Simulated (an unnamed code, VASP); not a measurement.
**Cross-check of MgTe between VASP and the unnamed code**

Aim: how closely do two programs agree when they are given the same cell, functional and k mesh? The cell is taken from a series of runs on this material, whose earlier steps may have relaxed, scaled, displaced or heated it; both programs get it as it stands.

Calculated with the unnamed code; plane waves, with VASP 6.6.1 beside it; PBE.

### Step 1. The structure

Symmetry: F-43m, No. 216, cubic system. Conventional cell: a = 6.507 Å, b = 6.507 Å, c = 6.507 Å, α = 90.00°, β = 90.00°, γ = 90.00°. Te has 4 Mg at 2.82 Å nearest. Mg has 4 Te at 2.82 Å nearest. Farther neighbours and most contacts between anions are not listed.

### Step 2. VASP: single point, PBE

A single point takes one fixed geometry, so differences don't come from the geometry; what else differs is listed under the comparison.

Lines of VASP's logs that name or quote its potential files are left out.

File INCAR:

```
SYSTEM = MgTe
PREC = Accurate
ENCUT = 520
EDIFF = 1E-6
ISMEAR = 0
SIGMA = 0.01
LREAL = .False.
LASPH = .True.
NELM = 80
ALGO = Normal
ISIF = 2
LWAVE = .False.
LCHARG = .True.
GGA = PE
LELF = .True.
LVHAR = .True.
NBANDS = 11
```

File POSCAR:

```
MgTe
1.0
    0.0000000000      3.2534034134      3.2534034134
    3.2534034134      0.0000000000      3.2534034134
    3.2534034134      3.2534034134      0.0000000000
Te Mg
1 1
Direct
    0.2500000000      0.2500000000      0.2500000000
    0.0000000000      0.0000000000      0.0000000000
```

File KPOINTS:

```
regular mesh
0
Gamma
  7 7 7
  0 0 0
```

Potentials, in the order of the species: Te and Mg (PBE family, release 64).

Launch:

```sh
$ mpirun -np 1 vasp_std > vasp.out
```

Numbers of over 12 decimals in the logs are rounded to 6 here.

Log:

```text
[banner, memory and clock lines left out]
POSCAR found type information on POSCAR TeMg
 POSCAR found :  2 types and       2 ions
 LDA part: xc-table for (Slater+PW92), standard interpolation
 POSCAR, INCAR and KPOINTS ok, starting setup
 FFT: planning ... GRIDC
 FFT: planning ... GRID_SOFT
 FFT: planning ... GRID
 WAVECAR not read
 entering main loop
N       E                     dE             d eps       ncg     rms          rms(c)
DAV:   1     0.215260703779E+02    0.21526E+02   -0.29608E+03   440   0.548E+02
DAV:   2    -0.500968109950E+01   -0.26536E+02   -0.25161E+02   533   0.764E+01
DAV:   3    -0.657699623612E+01   -0.15673E+01   -0.15652E+01   533   0.210E+01
DAV:   4    -0.660181102503E+01   -0.24815E-01   -0.24813E-01   540   0.319E+00
DAV:   5    -0.660237027672E+01   -0.55925E-03   -0.55925E-03   543   0.451E-01    0.281E+00
DAV:   6    -0.642476519040E+01    0.17761E+00   -0.32414E-01   473   0.192E+00    0.182E+00
DAV:   7    -0.639992958274E+01    0.24836E-01   -0.20133E-01   512   0.162E+00    0.939E-01
DAV:   8    -0.640359122593E+01   -0.36616E-02   -0.12027E-02   464   0.517E-01    0.192E-01
DAV:   9    -0.640346542614E+01    0.12580E-03   -0.50857E-04   497   0.110E-01    0.831E-02
DAV:  10    -0.640362647111E+01   -0.16104E-03   -0.32483E-04   470   0.829E-02    0.456E-02
DAV:  11    -0.640361529310E+01    0.11178E-04   -0.35400E-05   523   0.212E-02    0.699E-03
DAV:  12    -0.640361724660E+01   -0.19535E-05   -0.69478E-06   494   0.111E-02    0.710E-03
DAV:  13    -0.640361739496E+01   -0.14837E-06   -0.80245E-07   491   0.382E-03
   1 F= -.64036174E+01 E0= -.64036174E+01  d E =-.171466E-21
```

Parts of OUTCAR (step 2):

```text
 ion  position               nearest neighbor table
   1  0.250  0.250  0.250-   2 2.82   2 2.82   2 2.82   2 2.82
   2  0.000  0.000  0.000-   1 2.82   1 2.82   1 2.82   1 2.82

----------------------------------------------------------------------------------------

  volume of cell :      68.8722

  direct lattice vectors                    reciprocal lattice vectors
     0.000000000  3.253403413  3.253403413    -0.153685214  0.153685214  0.153685214
     3.253403413  0.000000000  3.253403413     0.153685214 -0.153685214  0.153685214
     3.253403413  3.253403413  0.000000000     0.153685214  0.153685214 -0.153685214

 Following reciprocal coordinates:
            Coordinates               Weight
  0.000000  0.000000  0.000000      1.000000
  0.142857  0.000000  0.000000      8.000000
  0.285714  0.000000  0.000000      8.000000
  0.428571  0.000000  0.000000      8.000000
  0.142857  0.142857  0.000000      6.000000
  0.285714  0.142857  0.000000     24.000000
  0.428571  0.142857  0.000000     24.000000
 -0.428571  0.142857  0.000000     24.000000
 -0.285714  0.142857  0.000000     24.000000
 -0.142857  0.142857  0.000000     12.000000
  0.285714  0.285714  0.000000      6.000000
  0.428571  0.285714  0.000000     24.000000
 -0.428571  0.285714  0.000000     24.000000
 -0.285714  0.285714  0.000000     12.000000
  0.428571  0.428571  0.000000      6.000000
 -0.428571  0.428571  0.000000     12.000000
  0.428571  0.285714  0.142857     24.000000
 -0.428571  0.285714  0.142857     48.000000
 -0.428571  0.428571  0.142857     24.000000
 -0.285714  0.428571  0.142857     24.000000
   k-points           NKPTS =     20   k-points in BZ     NKDIM =     20   number of bands    NBANDS=     11
   number of dos      NEDOS =    301   number of ions     NIONS =      2
   total plane-waves  NPLWV =  46656
   dimension x,y,z NGX =    36 NGY =   36 NGZ =   36
   dimension x,y,z NGXF=    72 NGYF=   72 NGZF=   72
   ions per type =               1   1
   NGX,Y,Z   is equivalent  to a cutoff of  13.01, 13.01, 13.01 a.u.
[...]
11      10.4375      0.00000

 k-point     4 :       0.4286    0.0000    0.0000
  band No.  band energies     occupation
      1      -7.8516      2.00000
      2      -1.2988      2.00000
      3       1.3420      2.00000
      4       1.3420      2.00000
      5       4.9196      0.00000
      6       7.2673      0.00000
      7       7.2673      0.00000
      8       8.9868      0.00000
      9      10.9239      0.00000
     10      11.3657      0.00000
     11      11.3657      0.00000

 k-point     5 :       0.1429    0.1429    0.0000
  band No.  band energies     occupation
      1      -8.2555      2.00000
      2       0.7965      2.00000
      3       1.4578      2.00000
      4       1.4578      2.00000
      5       5.1761      0.00000
      6       6.4904      0.00000
      7       7.7284      0.00000
      8       7.7284      0.00000
      9       8.7899      0.00000
     10      10.5305      0.00000
     11      11.4680      0.00000

 k-point     6 :       0.2857    0.1429    0.0000
  band No.  band energies     occupation
      1      -8.0720      2.00000
      2      -0.1777      2.00000
      3       1.2338      2.00000
      4       1.2378      2.00000
      5       5.6674      0.00000
      6       6.5134      0.00000
      7       7.6812      0.00000
      8       8.1070      0.00000
      9       9.2358      0.00000
     10      10.7132      0.00000
     11      11.6647      0.00000

------------------------ aborting loop because EDIFF is reached ----------------------------------------

  FORCE on cell =-STRESS in cart. coord.  units (eV):
  Direction    XX          YY          ZZ          XY          YZ          ZX
  --------------------------------------------------------------------------------------
  augment   -26.00429   -26.00429   -26.00429    -0.00001    -0.00001    -0.00001
  -------------------------------------------------------------------------------------
  Total        0.0073798      0.0073798      0.0073798     -0.0000000      0.0000000      0.0000000
  in kB        0.1716762      0.1716762      0.1716762     -0.0000000      0.0000000      0.0000000
  external PRESSURE =       0.1716762 kB  Pullay stress =       0.0000000 kB

 VOLUME and BASIS-vectors are now :
 -----------------------------------------------------------------------------
  energy-cutoff  :      520.00
  volume of cell :       68.87
      direct lattice vectors                 reciprocal lattice vectors
     0.000000000  3.253403413  3.253403413    -0.153685214  0.153685214  0.153685214
     3.253403413  0.000000000  3.253403413     0.153685214 -0.153685214  0.153685214
     3.253403413  3.253403413  0.000000000     0.153685214  0.153685214 -0.153685214

 POSITION                                       TOTAL-FORCE (eV/Angst)
 -----------------------------------------------------------------------------------
      1.62670      1.62670      1.62670        -0.000000     -0.000000      0.000000
      0.00000      0.00000      0.00000         0.000000      0.000000     -0.000000
 -----------------------------------------------------------------------------------
    total drift:                                0.000000      0.000000      0.000000

  FREE ENERGIE OF THE ION-ELECTRON SYSTEM (eV)
  ---------------------------------------------------
  free  energy   TOTEN  =        -6.4036173950 eV

  energy  without entropy=       -6.4036173950  energy(sigma->0) =       -6.40361739

[... 14 further parts left out ...]
```

The run ends at a pressure of 0.02 GPa.

### Step 3. The unnamed code: single point, PBE

The unnamed code runs on its default PAW (the set named soft_2) files.

The same cell, functional and mesh now go to the unnamed code, which takes its cutoff from its data sets.

File input.yaml:

```yaml
crystal:
  lattice:
    - [0.0, 3.2534034134, 3.2534034134]
    - [3.2534034134, 0.0, 3.2534034134]
    - [3.2534034134, 3.2534034134, 0.0]
  atoms:
    - { symbol: Te, position: [0.25, 0.25, 0.25] }
    - { symbol: Mg, position: [0.0, 0.0, 0.0] }
kpoints:
  mp_grid: { grid: [7, 7, 7] }
scf:
  occupations: { method: fixed }
hamiltonian:
  xc: pbe
  pseudopotentials: { kind: paw }
output:
  optics:
    e_range: [0, 14]
    de: 0.05
    sigma: 0.1
    nscf_kmesh: { grid: [6, 6, 6] }
    bands: { spectra_wanted_up_to: 14 }
```

Launch:

```sh
$ dft run input.yaml --threads 4 --pin off --max-ram 8192MiB --backend cpu --events-out ev --progress --plain --runs-dir out
```

Log:

```text
Engine: dft, x86_64-unknown-linux-gnu
Pseudopotentials: kind: paw
Pseudopotential: Te, paw, valence charge 16, recommended cutoff 420 eV (normal), Te.paw
Pseudopotential: Mg, paw, valence charge 10, recommended cutoff 420 eV (normal), Mg.paw
Functional definition: PBE
  parameter kappa = 0.804
  parameter beta = 0.066725
  exchange = pbe_x(kappa = kappa, mu = beta*pi^2/3)
  correlation = pbe_c(beta = beta)
Crystal: 2 atoms, lattice volume = 68.872 Å³
Basis set: ecut = 420 eV, 1363 PW (Γ)
Bands: 17, of which v1, the nominal top of the filled ones, is band 13 counted from 1 (12 counted from 0)
Symmetry: 24 space group operations
Space group: F-43m (ITA 216), of the structure as read, at distance tolerance 4.1e-5 Å
k-points: 20 of 343 (time reversal used)
Non-local potential: Te, projectors of the file, l = 0: 2, l = 1: 2, l = 2: 2, l = 3: 2
Non-local potential: Mg, projectors of the file, l = 0: 3, l = 1: 2, l = 2: 1
PAW form: soft (Blöchl's): semilocal exchange-correlation on the pseudo side does not see the compensation charge
PAW one-centre angular grid: Te, 590 points (default); XC on 64 Gauss nodes
PAW one-centre angular grid: Mg, 110 points (default); XC on 64 Gauss nodes
Initial density: superposition of atomic densities (neutral atoms: chi_scale 0, normalization atom), corrected by the library's trained network
Initial wavefunctions: pseudopotential atomic-orbital guess
Functional: x = pbe(κ = 0.804, μ = 0.219515), c = pbe(β = 0.066725)
SCF iter   1: F=—  HF=-8905.524832 eV  |F-HF|=—  |Δ(HF+E_count)|=         —  Δρ=8.84e-4  dr2=1.02e-3  ethr=1.77e-3  ⟨swp⟩=5.0  Hψ=1540  notcnv=0  defer=36
preconditioner: auto → none  [insulator: Δε(μ)=2.320 eV  Ē_g=9.054 eV  n_scr=14 (ndim 8)  ℏωp=12.7 eV  f_vac=0.123  ε∞_Penn≈3.0]
SCF iter   2: F=—  HF=-8905.523239 eV  |F-HF|=—  |Δ(HF+E_count)|=   1.59e-3  Δρ=3.54e-4  dr2=8.64e-5  ethr=3.91e-6  ⟨swp⟩=2.4  Hψ=796  notcnv=0  defer=36
SCF iter   3: F=—  HF=-8905.523240 eV  |F-HF|=—  |Δ(HF+E_count)|=   1.11e-6  Δρ=1.00e-4  dr2=4.88e-6  ethr=3.32e-7  ⟨swp⟩=2.0  Hψ=608  notcnv=0  defer=36
SCF iter   4: F=—  HF=-8905.523240 eV  |F-HF|=—  |Δ(HF+E_count)|=   1.54e-7  Δρ=4.09e-5  dr2=8.60e-7  ethr=1.88e-8  ⟨swp⟩=2.0  Hψ=520  notcnv=0  defer=25
SCF iter   5: F=—  HF=-8905.523243 eV  |F-HF|=—  |Δ(HF+E_count)|=   2.18e-6  Δρ=8.67e-6  dr2=4.74e-8  ethr=3.31e-9  ⟨swp⟩=2.0  Hψ=420  notcnv=0
SCF iter   6: F=—  HF=-8905.523243 eV  |F-HF|=—  |Δ(HF+E_count)|=   6.27e-8  Δρ=9.94e-7  dr2=6.36e-10  ethr=1.82e-10  ⟨swp⟩=2.2  Hψ=586  notcnv=0
SCF iter   7: F=—  HF=-8905.523243 eV  |F-HF|=—  |Δ(HF+E_count)|=   2.01e-9  Δρ=1.79e-7  dr2=1.53e-11  ethr=2.45e-12  ⟨swp⟩=2.0  Hψ=520  notcnv=0
SCF iter   8: F=-8905.523243 eV  HF=-8905.523243 eV  |F-HF|=3.64e-12  |Δ(HF+E_count)|=  1.82e-12  Δρ=2.68e-8  dr2=2.52e-13  ethr=1.00e-12  ⟨swp⟩=5.5  Hψ=1275  notcnv=0
SCF 1 converged in 8 iterations: F = -8905.523243 eV  dr2 = 2.52e-13
  greatest PAW one-centre occupation: 1.000 electrons in one spin orbital (limit 2), on the Mg atom at site 1 (counted from 0), in its partial waves of l = 0
NSCF: frozen V_eff on 16 k-points
NSCF: frozen V_eff on 1 k-points
[...]
output.optics: what the bands over the 33 summed would add to eps1, eps2 and the energy-loss function is held between a lower and an upper bound (8 Lanczos steps). eps1, eps2 and their loss function (loss_summed_bands) are given on every row as the summed bands alone make them. Along an axis, on a row where the two bounds hold the loss function to about 1 % of the greater of itself and 0.5 % of |1/eps|, its cell (loss_completed) is given, with the completed eps1 and eps2 that it is formed of (a cell that is left empty reads nan in the table and null in the record). The two bounds hold it so along every axis on all 281 rows up to 14.000 eV. [rest of the remark cut]
SCF converged after 8 iterations
Free energy (F): -8905.523243 eV
Harris-Foulkes:  -8905.523243 eV  (|F-HF|=3.64e-12)
Internal energy: -8905.523243 eV  (E = F + TS)
E sigma→0 (E₀):  -8905.523243 eV
Fermi energy:    4.113410 eV
--- Per-component energies (eV) ---
  E_band       = -672.927071
  E_kinetic    = 255.998312
  E_local      = -3333.428070  (includes V_loc(G=0)·N_el)
  E_nonlocal   = -214.146515
  E_hartree    = 1584.945609
  E_xc         = -153.042222
  E_vxc        = -141.244903  (∫ρ·V_xc dr)
  E_paw        = -4955.847443  (= ΣΔE_a)
  E_vpaw       = -409.996926  (= ΣTr[D̂ρ^β])
  E_aug_tail   = -0.000169  (compensation charges beyond the density's cutoff)
  E_ewald      = -2090.002745
  E_smearing   = -0.000000  (= −TS)
  E_closure    = 0.000000  (closes the sum)
  Σ components = -8905.523243   (vs F -8905.523243, Δ=0.00e0)
--- Band table (eV; the first three rows and the last of 20) ---
  k-point 0: bands = [... 9 lower, -6.0018, 4.1134, 4.1134, 4.1134, 6.4467, 9.5571, 9.5571, 9.5571]
  k-point 1: bands = [... 9 lower, -5.9094, 3.1818, 4.0261, 4.0261, 7.2026, 9.5134, 9.7607, 9.7607]
  k-point 2: bands = [... 9 lower, -5.6822, 1.8906, 3.8504, 3.8504, 7.4805, 9.8637, 9.8637, 10.4752]
  k-point 19: bands = [... 9 lower, -5.2622, 1.4603, 2.2296, 2.9607, 8.3195, 9.6076, 10.5594, 10.9868]
```

The job ended after 14 s (4 threads of AMD EPYC (Zen 3), shared host; peak memory 0.61 GiB).

The column dr2 measures how far the density is from self-consistency, as an energy; F and HF (Harris–Foulkes) agree once it is small.

### Step 4. Side by side

Known differences besides the potentials themselves: fixed occupations in the unnamed code, narrow Gaussian smearing in VASP; the data sets hold 26 valence electrons in the unnamed code (on its default PAW (the set named soft_2) files) and 8 in VASP; the cutoff is 420 eV in the unnamed code and 520 eV in VASP. Total energies have different zeros and are not compared.

The two programs side by side:

| quantity | unnamed code | VASP | difference |
| --- | --- | --- | --- |
| gap on the k mesh (eV) | 2.333 | 2.323 | +0.010 |

A gap on the mesh is an upper bound, since the band edges may lie between its points.

### Step 5. Summary of results

```
difference in gap on the k mesh (single point, PBE) : 0.0100 eV
```

What this shows: The difference in gap on the k mesh is 0.0100 eV (single point, PBE), within the 0.08 eV picked in this series as the mark of a large difference. The data sets hold unlike numbers of valence electrons (26 in the unnamed code and 8 in VASP), so part of the differences may come from the potentials. Such differences can come from data sets, numerical settings and the points named under the comparisons, not from the functional's error against experiment.

[Lines on the potential files, build, host, timing and source positions are cut from VASP's logs without a mark.]

[Logs are printed without paths, hosts, clocks, repeated set-up lines and the standing remarks that a program may print on its own settings, such as how far it seeks lower states.]

[Hosts, paths, dates, database ids (printed as entryN), source tags and the programs' standing remarks are cut or masked in the printed files.]

[VASP runs that did not converge can be left out without a line of their own.]
